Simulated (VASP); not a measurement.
A run of VASP 6.6.1:

Contents of INCAR:

```
ALGO     = Normal         # electronic algorithm
EDIFF    = 1E-7           # SCF threshold, eV
ENCUT    = 520            # plane-wave cutoff, eV
GGA      = RE             # functional
ISIF     = 2              # what is computed and relaxed
ISMEAR   = -1             # smearing method
LASPH    = True           # aspherical terms in the spheres
LCHARG   = False          # write CHGCAR
LREAL    = False          # projectors in reciprocal space
LWAVE    = False          # write WAVECAR
NBANDS   = 8              # bands
NELM     = 80             # most SCF steps
PREC     = Accurate       # precision mode
SIGMA    = 0.05           # smearing width, eV
```

Contents of KPOINTS:

```
k-points
0
Gamma
  11 11 11
```

File POSCAR:

```
Li
1.0
   -1.7546500000      1.7546500000      1.7546500000
    1.7546500000     -1.7546500000      1.7546500000
    1.7546500000      1.7546500000     -1.7546500000
Li
1
Direct
    0.0000000000      0.0000000000      0.0000000000
```

Potentials or basis: VASP PAW PBE potentials, release 64 (Li_sv).

Run with:

```sh
$ cat potpaw_PBE.64/Li_sv/POTCAR > POTCAR
$ mpirun -np 1 vasp_std > vasp.out
```

Hardware: 1 thread of AMD EPYC 9R45 (Zen 5), with other jobs on the host.

**Question.** Estimate the wall time of this run.

**Answer.** It took 7 s on 1 thread of AMD EPYC 9R45 (Zen 5), with other jobs on the host, peak memory 0.09 GiB. Counts: scf iterations 12, k points 56.
